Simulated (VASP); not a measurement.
# LiCNO (R3m) in VASP: settings compared

One crystal, LiCNO, is run at these levels: PBE, r2SCAN; tasks: single point, relaxation of cell and atoms.

Everything below comes from runs of VASP 6.6.1. Logs are shortened: lines on timing, memory, paths and dates and some standing lists are left out, and cuts for length are marked.

## Step 1: The crystal as given

The structure is trigonal, space group R3m (No. 160). Conventional cell: a = 3.312 Å, b = 3.312 Å, c = 14.377 Å, α = 90.00°, β = 90.00°, γ = 120.00°. Around Li (site symmetry 3m) lie 3 N at 2.17 Å and 3 O at 2.34 Å. Around C (site symmetry 3m) lie 1 N at 1.19 Å and 1 O at 1.22 Å. N (site symmetry 3m) has 1 C at 1.19 Å as nearest neighbours. Around O (site symmetry 3m) lie 1 C at 1.22 Å.

The cell comes from a database or a generator and needn't be the stable form of this composition.

## Step 2: Single point, PBE

File INCAR:

```
PREC = Accurate
ENCUT = 520
EDIFF = 1E-6
ISMEAR = -1
SIGMA = 0.02
LREAL = F
LASPH = T
NELM = 100
ALGO = Fast
ISIF = 2
LWAVE = F
LCHARG = F
GGA = PE
NBANDS = 17
```

File KPOINTS:

```
regular mesh
0
Gamma
  8 8 8
```

File POSCAR:

```
LiCNO
1.0
    1.6560410388      0.9561157395      4.7923830443
   -1.6560410388      0.9561157395      4.7923830443
    0.0000000000     -1.9122314791      4.7923830443
Li C N O
1 1 1 1
Direct
    0.0087959535      0.0087959535      0.0087959535
    0.4964905841      0.4964905841      0.4964905841
    0.4134282454      0.4134282454      0.4134282454
    0.5812852170      0.5812852170      0.5812852170
```

Potentials or basis: VASP PAW PBE potentials, release 64 (Li_sv, C, N, O).

Started as:

```sh
$ cat potpaw_PBE.64/Li_sv/POTCAR potpaw_PBE.64/C/POTCAR potpaw_PBE.64/N/POTCAR potpaw_PBE.64/O/POTCAR > POTCAR
$ mpirun -np 1 vasp_std > vasp.out
```

OUTCAR:

```text
PREC = Accurate
   ENCUT = 520
   EDIFF = 1E-6
   ISMEAR = -1
   LREAL = F
   LASPH = T
   NELM = 100
   ISIF = 2
   GGA = PE

 ion  position               nearest neighbor table
   1  0.009  0.009  0.009-   3 2.17   3 2.17   3 2.17
   2  0.496  0.496  0.496-   3 1.19   4 1.22
   3  0.413  0.413  0.413-   2 1.19   1 2.17   1 2.17   1 2.17
   4  0.581  0.581  0.581-   2 1.22

  LATTYP: Found a trigonal (rhomboedric) cell.
 ALAT       =     5.1598027552
 COS(alpha) =     0.7939816117

  Lattice vectors:

 A1 = (   1.6560410388,   0.9561157395,   4.7923830443)
 A2 = (  -1.6560410388,   0.9561157395,   4.7923830443)
 A3 = (   0.0000000000,  -1.9122314791,   4.7923830443)

Analysis of symmetry for initial positions (statically):
=====================================================================
 Subroutine PRICEL returns:
 Original cell was already a primitive cell.

 Routine SETGRP: Setting up the symmetry group for a
 trigonal (rhombohedral) supercell.

 Subroutine GETGRP returns: Found  6 space group operations
 (whereof  6 operations were pure point group operations)
 out of a pool of 12 trial point group operations.

The static configuration has the point symmetry C_3v.

Analysis of symmetry for dynamics (positions and initial velocities):
=====================================================================
 Subroutine PRICEL returns:
 Original cell was already a primitive cell.

 Routine SETGRP: Setting up the symmetry group for a
 trigonal (rhombohedral) supercell.

 Subroutine GETGRP returns: Found  6 space group operations
 (whereof  6 operations were pure point group operations)
 out of a pool of 12 trial point group operations.

The dynamic configuration has the point symmetry C_3v.

 Subroutine INISYM returns: Found  6 space group operations
 (whereof  6 operations are pure point group operations),
 and found     1 'primitive' translations

----------------------------------------------------------------------------------------

                                     Primitive cell

  volume of cell :      45.5286

  direct lattice vectors                    reciprocal lattice vectors
     1.656041039  0.956115739  4.792383044     0.301924885  0.174316414  0.069554819
    -1.656041039  0.956115739  4.792383044    -0.301924885  0.174316414  0.069554819
     0.000000000 -1.912231479  4.792383044     0.000000000 -0.348632827  0.069554819

  length of vectors
     5.159802755  5.159802755  5.159802755     0.355503475  0.355503475  0.355503475

  position of ions in fractional coordinates (direct lattice)
     0.008795953  0.008795953  0.008795953
     0.496490584  0.496490584  0.496490584
     0.413428245  0.413428245  0.413428245
     0.581285217  0.581285217  0.581285217

  ion indices of the primitive-cell ions
   primitive index   ion index
                 1           1
                 2           2
                 3           3
                 4           4

----------------------------------------------------------------------------------------

 KPOINTS: regular mesh

Automatic generation of k-mesh.
 Grid dimensions read from file:
 generate k-points for:    8    8    8

 Generating k-lattice:

  Cartesian coordinates                     Fractional coordinates (reciprocal lattice)
     0.037740611  0.021789552  0.008694352     0.125000000  0.000000000  0.000000000
    -0.037740611  0.021789552  0.008694352     0.000000000  0.125000000  0.000000000
     0.000000000 -0.043579103  0.008694352     0.000000000  0.000000000  0.125000000

  Length of vectors
     0.044437934  0.044437934  0.044437934

  Shift w.r.t. Gamma in fractional coordinates (k-lattice)
     0.000000000  0.000000000  0.000000000

 Subroutine IBZKPT returns following result:
 ===========================================

 Found     65 irreducible k-points:

 Following reciprocal coordinates:
            Coordinates               Weight
  0.000000  0.000000  0.000000      1.000000
  0.125000  0.000000  0.000000      6.000000
  0.250000  0.000000  0.000000      6.000000
[... 52 lines left out ...]
      6      -4.1488      2.00000
[... 9 lines left out ...]
     16      13.9401      0.00000
     17      14.9942      0.00000

 k-point     8 :       0.3750    0.1250    0.0000
  band No.  band energies     occupation
      1     -43.4025      2.00000
      2     -20.9973      2.00000
      3     -16.1566      2.00000
      4      -6.8755      2.00000
      5      -5.2213      2.00000
      6      -4.3172      2.00000
[... 9 lines left out ...]
     16      13.7603      0.00000
     17      14.9409      0.00000
[... 203 lines left out ...]
      1     -43.4010      2.00000
      2     -20.9472      2.00000
      3     -16.1040      2.00000
      4      -6.6078      2.00000
      5      -5.5336      2.00000
      6      -4.5626      2.00000
[... 9 lines left out ...]
     16      13.8837      0.00000
     17      15.8234      0.00000

 k-point    20 :      -0.3750    0.3750    0.0000
  band No.  band energies     occupation
      1     -43.4004      2.00000
      2     -20.9294      2.00000
      3     -16.0697      2.00000
      4      -6.6005      2.00000
      5      -5.3682      2.00000
      6      -4.9566      2.00000
[... 9 lines left out ...]
     16      13.6838      0.00000
     17      16.2295      0.00000

 k-point    21 :       0.5000    0.5000    0.0000
  band No.  band energies     occupation
      1     -43.4010      2.00000
      2     -20.9463      2.00000
      3     -16.1074      2.00000
      4      -6.5726      2.00000
      5      -5.6603      2.00000
      6      -4.4128      2.00000
[... 9 lines left out ...]
     16      13.9574      0.00000
     17      15.6283      0.00000

 k-point    22 :       0.1250    0.1250    0.1250
  band No.  band energies     occupation
      1     -43.4068      2.00000
      2     -21.1327      2.00000
      3     -16.3533      2.00000
      4      -7.1834      2.00000
      5      -3.9764      2.00000
      6      -3.9764      2.00000
[... 9 lines left out ...]
     16      14.6208      0.00000
     17      14.6208      0.00000

 k-point    23 :       0.2500    0.1250    0.1250
  band No.  band energies     occupation
      1     -43.4060      2.00000
      2     -21.1055      2.00000
      3     -16.3214      2.00000
      4      -7.0888      2.00000
      5      -4.2947      2.00000
      6      -4.0105      2.00000
[... 9 lines left out ...]
     16      14.6656      0.00000
     17      14.6717      0.00000

 k-point    24 :       0.3750    0.1250    0.1250
  band No.  band energies     occupation
      1     -43.4039      2.00000
      2     -21.0413      2.00000
      3     -16.2309      2.00000
      4      -6.9277      2.00000
      5      -4.9343      2.00000
      6      -4.1163      2.00000
[... 9 lines left out ...]
     16      14.1850      0.00000
     17      14.7930      0.00000

 [... further k-points ...]

------------------------ aborting loop because EDIFF is reached ----------------------------------------

  FORCE on cell =-STRESS in cart. coord.  units (eV):
  Direction    XX          YY          ZZ          XY          YZ          ZX
  --------------------------------------------------------------------------------------
  -------------------------------------------------------------------------------------
  Total       -0.0684173     -0.0684173      0.6854987      0.0000000     -0.0000000      0.0000000
  in kB       -2.4076433     -2.4076433     24.1230871      0.0000000     -0.0000000      0.0000000
  external PRESSURE =       6.4359335 kB  Pullay stress =       0.0000000 kB

 VOLUME and BASIS-vectors are now :
 -----------------------------------------------------------------------------
  energy-cutoff  :      520.00
  volume of cell :       45.53
      direct lattice vectors                 reciprocal lattice vectors
     1.656041039  0.956115739  4.792383044     0.301924885  0.174316414  0.069554819
    -1.656041039  0.956115739  4.792383044    -0.301924885  0.174316414  0.069554819
     0.000000000 -1.912231479  4.792383044     0.000000000 -0.348632827  0.069554819

 POSITION                                       TOTAL-FORCE (eV/Angst)
 -----------------------------------------------------------------------------------
      0.00000     -0.00000      0.12646         0.000000      0.000000     -0.011169
      0.00000     -0.00000      7.13812         0.000000      0.000000     -0.196401
      0.00000     -0.00000      5.94392         0.000000      0.000000     -0.195800
      0.00000     -0.00000      8.35722         0.000000     -0.000000      0.403371
 -----------------------------------------------------------------------------------
    total drift:                               -0.000000     -0.000000      0.001475

  FREE ENERGIE OF THE ION-ELECTRON SYSTEM (eV)
  ---------------------------------------------------
  free  energy   TOTEN  =       -28.3647405126 eV

  energy  without entropy=      -28.3647405126  energy(sigma->0) =      -28.36474051
```

Wall time 70 s (1 thread of Intel Xeon 6975P-C (Granite Rapids), shared host); peak memory 0.27 GiB.

Results:

```
Free energy            : -28.3647 eV
Largest force          : 0.403 eV/Å
Band gap on the k mesh : 4.80 eV, indirect (least direct gap 4.94 eV)
```

Forces on the atoms (eV/Å):
```
Li   0.000  0.000 -0.011
C    0.000  0.000 -0.196
N    0.000  0.000 -0.196
O    0.000  0.000  0.403
```

Caveat: the cutoff is under 1.25 times the usual one of these potentials, so pressure, stress and relaxed cells hold a basis-set (Pulay) error; the standard files for N, O and F lose accuracy on very short bonds. A k mesh can miss the band edges.

## Step 3: Relaxation of cell and atoms, PBE

This run uses another cell than the first one, of 11.15 Å³/atom, 0.979 times its volume.

File INCAR:

```
SYSTEM = LiCNO
PREC     = Accurate       ! precision mode
ENCUT    = 600            ! plane-wave cutoff, eV
EDIFF    = 1E-6           ! SCF threshold, eV
ISMEAR   = -1             ! smearing method
SIGMA    = 0.02           ! smearing width, eV
LREAL    = .FALSE.        ! projectors in reciprocal space
LASPH    = .TRUE.         ! aspherical terms in the spheres
NELM     = 100            ! most SCF steps
ALGO     = Normal         ! electronic algorithm
ISIF     = 3              ! what is computed and relaxed
LWAVE    = .FALSE.        ! write WAVECAR
LCHARG   = .FALSE.        ! write CHGCAR
GGA      = PE             ! functional
IBRION   = 2              ! ionic algorithm
NSW      = 80             ! ionic steps
EDIFFG   = -0.005         ! ionic threshold
```

File KPOINTS:

```
regular mesh
0
G
  8 8 8
  0 0 0
```

File POSCAR:

```
LiCNO
1.0
    1.6439881806      0.9491570186      4.7620539288
   -1.6439881806      0.9491570186      4.7620539288
    0.0000000000     -1.8983140372      4.7620539288
Li C N O
1 1 1 1
Direct
    0.0052590000      0.0052590000      0.0052590000
    0.4974620000      0.4974620000      0.4974620000
    0.4139600000      0.4139600000      0.4139600000
    0.5833190000      0.5833190000      0.5833190000
```

Potentials or basis: VASP PAW PBE potentials, release 64 (Li_sv, C, N, O).

Started as:

```sh
$ cat potpaw_PBE.64/Li_sv/POTCAR potpaw_PBE.64/C/POTCAR potpaw_PBE.64/N/POTCAR potpaw_PBE.64/O/POTCAR > POTCAR
$ mpirun -np 1 vasp_std > vasp.out
```

Wall time 7.8 min (1 thread of Intel Xeon 6975P-C (Granite Rapids), shared host); peak memory 0.29 GiB.

The run converged. Its results:

```yaml
Free_energy: -28.3712 eV
Relaxed_volume: 11.23 Å³/atom
Relaxed_cell: a = 5.149 Å, b = 5.149 Å, c = 5.149 Å, α = 37.30°, β = 37.30°, γ = 37.30°
Space_group_after_relaxing_to_0.05_Å: R3m (No. 160)
Energy_gained_by_relaxing: 0.4 meV/atom
Ionic_steps: 38
Pressure_after_relaxing: 0.0 GPa
Largest_force_after_relaxing: 0.005 eV/Å
Band_gap_on_the_k_mesh: 4.80 eV, indirect (least direct gap 4.95 eV)
```

Forces on the atoms (eV/Å):
```
Li   0.000  0.000 -0.003
C    0.000  0.000  0.005
N    0.000  0.000 -0.004
O    0.000  0.000  0.002
```

Step by step:
```
step  energy change (eV)  largest force (eV/Å)  pressure (GPa)  volume (Å³)
   1              0.0000                0.0672            0.26        44.58
   2              0.0009                0.4025           -0.87        44.70
   3             -0.0001                0.0855           -0.02        44.61
   4             -0.0005                0.0920           -0.01        44.66
   5             -0.0011                0.2581            0.06        44.82
   6             -0.0012                0.2271            0.06        44.83
   7             -0.0014                0.1245            0.00        44.86
   8             -0.0015                0.0766           -0.08        44.91
   9             -0.0015                0.0614           -0.07        44.91
  10             -0.0015                0.0534           -0.07        44.91
  11             -0.0015                0.0495           -0.05        44.91
  12             -0.0015                0.0402           -0.06        44.92
  13             -0.0016                0.0222           -0.06        44.95
  14             -0.0016                0.0386           -0.06        44.99
  15             -0.0016                0.0263           -0.05        44.97
  16             -0.0016                0.0207           -0.08        44.97
  17             -0.0016                0.0131           -0.11        44.96
  18             -0.0017                0.0515           -0.15        44.94
  19             -0.0017                0.0482           -0.16        44.94
  20             -0.0017                0.0392           -0.14        44.94
  21             -0.0017                0.0249           -0.09        44.93
  22             -0.0017                0.0400            0.00        44.90
  23             -0.0017                0.0231            0.01        44.90
  24             -0.0017                0.0053            0.03        44.90
  25             -0.0017                0.0058            0.04        44.90
  26             -0.0017                0.0057            0.04        44.90
  27             -0.0017                0.0089            0.02        44.91
  28             -0.0017                0.0143            0.01        44.91
  29             -0.0017                0.0270           -0.02        44.93
  30             -0.0017                0.0204            0.00        44.92
  31             -0.0017                0.0188            0.00        44.92
  32             -0.0017                0.0143            0.02        44.93
  33             -0.0017                0.0075            0.01        44.93
  34             -0.0017                0.0077            0.02        44.93
  35             -0.0017                0.0060            0.03        44.93
  36             -0.0017                0.0048            0.03        44.94
  37             -0.0017                0.0053            0.01        44.94
  38             -0.0017                0.0048            0.01        44.94
```

Final structure:
```yaml
crystal:
  lattice:
    - [1.64657, 0.95065, 4.78459]
    - [-1.64657, 0.95065, 4.78459]
    - [0.00000, -1.90130, 4.78459]
  atoms:
    - { symbol: Li, position: [0.00756, 0.00756, 0.00756] }
    - { symbol: C, position: [0.49677, 0.49677, 0.49677] }
    - { symbol: N, position: [0.41355, 0.41355, 0.41355] }
    - { symbol: O, position: [0.58212, 0.58212, 0.58212] }
```

Levels at points of the mesh, in eV from the valence-band top:
```
           k point  band 7  band 8  band 9  band 10  band 11  band 12
(0.00, 0.00, 0.00)   -3.33   -0.15   -0.15     4.80     7.86     7.86
(0.50, 0.00, 0.00)   -3.34   -1.63   -0.71     5.68     7.74     7.91
(0.50, 0.50, 0.00)   -3.64   -1.78   -0.22     6.00     6.79     8.87
(0.50, 0.50, 0.50)   -3.89    0.00    0.00     5.16     7.68     7.68
```

Caveat: the cutoff is under 1.25 times the usual one of these potentials, so pressure, stress and relaxed cells hold a basis-set (Pulay) error; the standard files for N, O and F lose accuracy on very short bonds. As with any semilocal functional, this PBE gap is likely too small.

## Step 4: Single point, r2SCAN

This run uses another cell than the first one, of 10.76 Å³/atom, 0.946 times its volume.

File POSCAR:

```
LiCNO
1.0
    1.6177004676      0.9339798004      4.7491934212
   -1.6177004676      0.9339798004      4.7491934212
    0.0000000000     -1.8679596009      4.7491934211
Li C N O
1 1 1 1
Direct
    0.0065806737      0.0065806737      0.0065806737
    0.4971091054      0.4971091054      0.4971091054
    0.4140686003      0.4140686003      0.4140686003
    0.5822416206      0.5822416206      0.5822416206
```

File INCAR.step1:

```
SYSTEM = LiCNO
PREC = Accurate
ENCUT = 520
ISMEAR = 0
SIGMA = 0.01
LREAL = .FALSE.
LASPH = .TRUE.
NELM = 100
NBANDS = 17
GGA = PE
ALGO = Normal
EDIFF = 1E-4
LWAVE = .TRUE.
LCHARG = .FALSE.
```

File INCAR.step2:

```
SYSTEM = LiCNO
PREC = Accurate
ENCUT = 520
EDIFF = 1E-6
ISMEAR = 0
SIGMA = 0.01
LREAL = .FALSE.
LASPH = .TRUE.
NELM = 100
ALGO = Normal
ISIF = 2
LWAVE = .FALSE.
LCHARG = .FALSE.
METAGGA = R2SCAN
LMIXTAU = .TRUE.
NBANDS = 17
ISTART = 1
```

File KPOINTS:

```
Automatic mesh
0
G
  10 10 10
  0 0 0
```

Started as:

```sh
$ cat potpaw_PBE.64/Li_sv/POTCAR potpaw_PBE.64/C/POTCAR potpaw_PBE.64/N/POTCAR potpaw_PBE.64/O/POTCAR > POTCAR
$ cp INCAR.step1 INCAR
$ mpirun -np 1 vasp_std > vasp.out
$ cp INCAR.step2 INCAR
$ mpirun -np 1 vasp_std > vasp.out
```

It took 5.6 min on 1 thread of Intel Xeon 6975P-C (Granite Rapids), shared host; peak memory 0.3 GiB.

Results (log left out):

```yaml
Free_energy: -31.7319 eV
Largest_force: 0.539 eV/Å
Band_gap_on_the_k_mesh: 5.37 eV, indirect (least direct gap 5.52 eV)
```

Forces on the atoms (eV/Å):
```
Li   0.000  0.000 -0.037
C    0.000  0.000 -0.083
N    0.000  0.000 -0.418
O    0.000  0.000  0.539
```

Levels at points of the mesh, in eV from the valence-band top:
| k point | band 7 | band 8 | band 9 | band 10 | band 11 | band 12 |
| --- | --- | --- | --- | --- | --- | --- |
| (0.00, 0.00, 0.00) | -3.61 | -0.16 | -0.16 | 5.37 | 8.71 | 8.71 |
| (0.50, 0.00, 0.00) | -3.61 | -1.83 | -0.77 | 6.25 | 8.54 | 8.63 |
| (0.50, 0.50, 0.00) | -3.93 | -1.96 | -0.27 | 6.54 | 7.53 | 9.60 |
| (0.50, 0.50, 0.50) | -4.17 | 0.00 | 0.00 | 5.70 | 8.50 | 8.50 |

Caveat: the cutoff is under 1.25 times the usual one of these potentials, so pressure, stress and relaxed cells hold a basis-set (Pulay) error; the standard files for N, O and F lose accuracy on very short bonds; the PAW data sets were made with another functional, which shifts forces and pressure a little. r2SCAN opens gaps a little over a GGA but as a rule still falls short of measured ones.

## Step 5: Overview

```tsv
task	level	cell	k mesh	cutoff (eV)	smearing	gap on the mesh (eV)	largest force (eV/Å)
single point	PBE	R3m, 11.38 Å³/atom	8 × 8 × 8	520	fermi-dirac 0.02 eV	4.80	0.40
relaxation of cell and atoms	PBE	relaxed	8 × 8 × 8	600	fermi-dirac 0.02 eV	4.80	-
single point	r2SCAN	R3m, 10.76 Å³/atom	10 × 10 × 10	520	gaussian 0.01 eV	5.37	0.54
```

Alike in all rows: potentials or basis VASP PAW PBE potentials, release 64 (Li_sv, C, N, O); no spin polarisation.

Caveats: the cutoff is under 1.25 times the usual one of these potentials, so pressure, stress and relaxed cells hold a basis-set (Pulay) error; the standard files for N, O and F lose accuracy on very short bonds; the PAW data sets were made with another functional, which shifts forces and pressure a little (some runs).

Total energies depend on the potentials used, so only differences within one code and one set of settings carry meaning.
